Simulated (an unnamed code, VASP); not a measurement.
**Cross-check of VS between VASP and the unnamed code**

Wanted: the spread between two codes on one cell, functional and k mesh.

Method: plane waves, with VASP 6.6.1 beside it; relaxation of cell and atoms at PBEsol, in the unnamed code.

## Step 1: The structure

The structure is hexagonal, space group P6_3/mmc (No. 194). Conventional cell: a = 3.120 Å, b = 3.120 Å, c = 6.065 Å, α = 90.00°, β = 90.00°, γ = 120.00°. Nearest to V lie 6 S at 2.35 Å. Nearest to S lie 6 V at 2.35 Å. Farther neighbours and most contacts between anions are not listed.

## Step 2: VASP: relaxation of cell and atoms, PBEsol

The relaxed volume is the usual yardstick between codes: its relative difference is about their pressure difference at one cell divided by the bulk modulus.

Lines of VASP's logs that name or quote its potential files are left out.

INCAR reads:

```
SYSTEM = VS
PREC = Accurate
ENCUT = 520
EDIFF = 1E-07
NELM = 100
ISMEAR = 0
SIGMA = 0.05
LREAL = .FALSE.
ALGO = Normal
GGA = PS
NBANDS = 30
ISPIN = 2
MAGMOM = 2 2 0 0
LASPH = .TRUE.
LMAXMIX = 4
LORBIT = 11
LWAVE = .FALSE.
LCHARG = .FALSE.
KPAR = 4
IBRION = 2
NSW = 50
ISIF = 3
EDIFFG = -0.005
```

POSCAR reads:

```
VS
1.0
    3.1200916871      0.0000000000      0.0000000000
   -1.5600458435      2.7020786632      0.0000000000
    0.0000000000      0.0000000000      6.0654008038
V S
2 2
Direct
    0.0000000000      0.0000000000      0.5000000000
    0.0000000000      0.0000000000      0.0000000000
    0.6666666667      0.3333333333      0.7500000000
    0.3333333333      0.6666666667      0.2500000000
```

KPOINTS reads:

```
Automatic mesh
0
Gamma
16 16 8
0 0 0
```

PAW data sets: V_sv and S (PBE family, release 64).

On the command line:

```
$ mpirun -np 4 vasp_std
```

Numbers of over 12 decimals in the logs are rounded to 6 here.

Output:

```text
[banner, memory and clock lines left out]
running    4 mpi-ranks, on    1 nodes
 distrk:  each k-point on    1 cores,    4 groups
 distr:  one band on    1 cores,    1 groups

 POSCAR found type information on POSCAR V S
 POSCAR found :  2 types and       4 ions
|                                                                             |
|               ----> ADVICE to this user running VASP <----                  |
|                                                                             |
|     You enforced a specific xc type in the INCAR file but a different       |
|     [... a line on the potential file left out ...]
|     I HOPE YOU KNOW WHAT YOU ARE DOING!                                     |
|                                                                             |

 LDA part: xc-table for (Slater+PW92), standard interpolation
 POSCAR, INCAR and KPOINTS ok, starting setup
 FFT: planning ... GRIDC
 FFT: planning ... GRID_SOFT
 FFT: planning ... GRID
 WAVECAR not read
 entering main loop
       N       E                     dE             d eps       ncg     rms          rms(c)
DAV:   1     0.427533647987E+03    0.42753E+03   -0.20129E+04 18088   0.136E+03
DAV:   2    -0.111156869668E+02   -0.43865E+03   -0.42247E+03 18722   0.430E+02
DAV:   3    -0.343715916508E+02   -0.23256E+02   -0.22768E+02 20956   0.102E+02
DAV:   4    -0.348043333964E+02   -0.43274E+00   -0.43141E+00 21214   0.138E+01
DAV:   5    -0.348116457022E+02   -0.73123E-02   -0.73105E-02 21358   0.181E+00    0.362E+01
DAV:   6    -0.324827808645E+02    0.23289E+01   -0.22292E+01 20840   0.403E+01    0.103E+01
DAV:   7    -0.322878306894E+02    0.19495E+00   -0.61527E+00 19536   0.217E+01    0.110E+01
DAV:   8    -0.321709694798E+02    0.11686E+00   -0.51069E-01 20414   0.582E+00    0.231E+00
DAV:   9    -0.321738908343E+02   -0.29214E-02   -0.37998E-02 21044   0.129E+00    0.598E-01
DAV:  10    -0.321747613101E+02   -0.87048E-03   -0.62490E-03 20156   0.678E-01    0.482E-01
DAV:  11    -0.321747782946E+02   -0.16984E-04   -0.36626E-04 21762   0.122E-01    0.142E-01
DAV:  12    -0.321747785620E+02   -0.26743E-06   -0.17765E-04 20406   0.100E-01    0.244E-02
DAV:  13    -0.321747799777E+02   -0.14157E-05   -0.11301E-05 20752   0.269E-02    0.145E-02
DAV:  14    -0.321747796509E+02    0.32684E-06   -0.17865E-06 19506   0.705E-03    0.526E-03
DAV:  15    -0.321747793724E+02    0.27849E-06   -0.25524E-07 16882   0.397E-03    0.269E-03
DAV:  16    -0.321747793386E+02    0.33771E-07   -0.42945E-08 11538   0.161E-03
   1 F= -.32174779E+02 E0= -.32173215E+02  d E =-.321748E+02  mag=     0.0001
 curvature:   0.00 expect dE= 0.000E+00 dE for cont linesearch  0.000E+00
 trial: gam= 0.00000 g(F)=  0.227E-49 g(S)=  0.536E-06 ort = 0.000E+00 (trialstep = 0.100E+01)
 search vector abs. value=  0.536E-06
 reached required accuracy - stopping structural energy minimisation
```

Hardware: 4 MPI ranks of Intel Xeon Platinum 8375C at 2.90GHz (Ice Lake), shared host.

OUTCAR, selected parts (step 2):

```text
ion  position               nearest neighbor table
   1  0.000  0.000  0.500-   3 2.35   4 2.35   3 2.35   4 2.35   3 2.35   4 2.35
   2  0.000  0.000  0.000-   3 2.35   4 2.35   3 2.35   4 2.35   3 2.35   4 2.35
   3  0.667  0.333  0.750-   1 2.35   2 2.35   1 2.35   2 2.35   1 2.35   2 2.35
   4  0.333  0.667  0.250-   1 2.35   2 2.35   1 2.35   2 2.35   1 2.35   2 2.35

  LATTYP: Found a hexagonal cell.
 ALAT       =     3.1200916871
 C/A-ratio  =     1.9439815916

 Subroutine GETGRP returns: Found 24 space group operations
 (whereof 12 operations were pure point group operations)

The static configuration has the point symmetry D_3d.
 The point group associated with its full space group is D_6h.

 Found    150 irreducible k-points:

   k-points           NKPTS =    150   k-points in BZ     NKDIM =    150   number of bands    NBANDS=     30

   dimension x,y,z NGX =    24 NGY =   24 NGZ =   48
   dimension x,y,z NGXF=    48 NGYF=   48 NGZF=   96

   ENCUT  =  520.0 eV  38.22 Ry    6.18 a.u.   5.80  5.80 11.28*2*pi/ulx,y,z

   NELECT =      38.0000    total number of electrons

 k-points in reciprocal lattice and weights: Automatic mesh
   0.00000000  0.00000000  0.00000000       0.000
   0.06250000  0.00000000  0.00000000       0.003
   0.12500000  0.00000000  0.00000000       0.003
   0.18750000  0.00000000  0.00000000       0.003
   0.25000000  0.00000000  0.00000000       0.003
   0.31250000  0.00000000  0.00000000       0.003
   0.37500000  0.00000000  0.00000000       0.003
   0.43750000  0.00000000  0.00000000       0.003
   0.50000000  0.00000000  0.00000000       0.001
[...]
0.37500000  0.25000000  0.50000000       0.003
   0.31250000  0.31250000  0.50000000       0.003

 average (electrostatic) potential at core
       1 -69.1719       2 -69.1719       3 -81.8141       4 -81.8141

 E-fermi :  11.4470

 spin component 1
 k-point     1 :       0.0000    0.0000    0.0000
  band No.  band energies     occupation
    ...
     17      10.0583      1.00000
     18      10.2800      1.00000
     19      10.2800      1.00000
     20      10.5299      1.00000
     21      10.5299      1.00000
     22      11.9892      0.00000
     23      11.9892      0.00000
     24      12.5707      0.00000
     25      15.3031      0.00000
     26      15.3031      0.00000
    ...

 k-point     2 :       0.0625    0.0000    0.0000
  band No.  band energies     occupation
    ...
     17       9.6351      1.00000
     18      10.3351      1.00000
     19      10.4535      1.00000
     20      10.8557      1.00000
     21      10.9709      1.00000
     22      11.9745      0.00000
     23      12.0189      0.00000
     24      12.5811      0.00000
     25      15.0152      0.00000
     26      15.2114      0.00000
    ...

 k-point     3 :       0.1250    0.0000    0.0000
  band No.  band energies     occupation
    ...
     16       8.9160      1.00000
     17       9.1109      1.00000
     18      10.4942      1.00000
     19      10.7278      1.00000
     20      11.1546      1.00000
     21      11.5366      0.00561
     22      11.9369      0.00000
     23      12.1950      0.00000
     24      12.6148      0.00000
     25      14.5316      0.00000
    ...

 k-point     4 :       0.1875    0.0000    0.0000
  band No.  band energies     occupation
    ...
     16       8.6913      1.00000
     17       8.8331      1.00000
     18      10.7342      1.00000
     19      10.7848      1.00000
     20      11.4018      0.89916
     21      11.8975      0.00000
     22      11.9916      0.00000
     23      12.5763      0.00000
     24      12.7452      0.00000
     25      14.0522      0.00000
    ...

 k-point     5 :       0.2500    0.0000    0.0000
  band No.  band energies     occupation
    ...
     15       6.8741      1.00000
     16       8.4144      1.00000
     17       8.8222      1.00000
     18      10.6375      1.00000
     19      10.9995      1.00000
     20      11.6920      0.00000
     21      11.9038      0.00000
     22      12.2742      0.00000
     23      12.6892      0.00000
     24      13.3415      0.00000
    ...

 k-point     6 :       0.3125    0.0000    0.0000
  band No.  band energies     occupation
    ...
     15       6.7103      1.00000
     16       8.2666      1.00000
     17       8.7398      1.00000
     18      10.3956      1.00000
     19      11.1871      1.00000
     20      12.0372      0.00000
     21      12.0684      0.00000
     22      12.4066      0.00000
     23      12.7542      0.00000
     24      13.5138      0.00000
    ...

  Total       -0.0046921     -0.0046921     -0.0006649     -0.0000000      0.0000000      0.0000000
  in kB       -0.1470126     -0.1470126     -0.0208324     -0.0000000      0.0000000      0.0000000
  external PRESSURE =      -0.1049526 kB  Pullay stress =       0.0000000 kB

  energy-cutoff  :      520.00
  volume of cell :       51.14
      direct lattice vectors                 reciprocal lattice vectors
     3.120091687  0.000000000  0.000000000     0.320503402  0.185042725  0.000000000
    -1.560045843  2.702078663  0.000000000     0.000000000  0.370085451  0.000000000
     0.000000000  0.000000000  6.065400804     0.000000000  0.000000000  0.164869566

 POSITION                                       TOTAL-FORCE (eV/Angst)
 -----------------------------------------------------------------------------------
      0.00000      0.00000      3.03270         0.000000      0.000000      0.000000
      0.00000      0.00000      0.00000         0.000000      0.000000      0.000000
      1.56005      0.90069      4.54905        -0.000000      0.000000     -0.000000
     -0.00000      1.80139      1.51635        -0.000000      0.000000      0.000000
 -----------------------------------------------------------------------------------
    total drift:                               -0.000000      0.000000      0.000000

  FREE ENERGIE OF THE ION-ELECTRON SYSTEM (eV)
  ---------------------------------------------------
  free  energy   TOTEN  =       -32.1747793386 eV

  energy  without entropy=      -32.1716511858  energy(sigma->0) =      -32.17321526

 reached required accuracy - stopping structural energy minimisation

 total charge
# of ion       s       p       d       tot
------------------------------------------
    1        2.217   6.220   3.271  11.708
    2        2.217   6.220   3.271  11.708
    3        1.307   2.424   0.000   3.732
    4        1.307   2.424   0.000   3.732
--------------------------------------------------
tot          7.048  17.289   6.543  30.880

 magnetization (x)
# of ion       s       p       d       tot
------------------------------------------
    1        0.000   0.000   0.000   0.000
    2        0.000   0.000   0.000   0.000
    3       -0.000  -0.000   0.000  -0.000
    4       -0.000  -0.000   0.000  -0.000
--------------------------------------------------
tot         -0.000  -0.000   0.000   0.000

[... 6 further parts left out ...]
```

CONTCAR:

```
VS
   1.00000000000000
     3.1200916871000000    0.0000000000000000    0.0000000000000000
    -1.5600458435000000    2.7020786632000000    0.0000000000000000
     0.0000000000000000    0.0000000000000000    6.0654008038000002
  V               S
     2     2
Direct
     0.0000000000000000    0.0000000000000000    0.5000000000000000
     0.0000000000000000    0.0000000000000000    0.0000000000000000
     0.6666666667000030    0.3333333332999970    0.7500000000000000
     0.3333333332999970    0.6666666667000030    0.2500000000000000
```

The run keeps the 24 symmetry operations of its start, so it cannot find a distortion of lower symmetry.

(Part 1 of 2 ends here.)

[Lines on the potential files, build, host, timing and source positions are cut from VASP's logs without a mark.]

[Logs are printed without paths, hosts, clocks, repeated set-up lines and the standing remarks that a program may print on its own settings, such as how far it seeks lower states.]

[Hosts, paths, dates, database ids (printed as entryN), source tags and the programs' standing remarks are cut or masked in the printed files.]
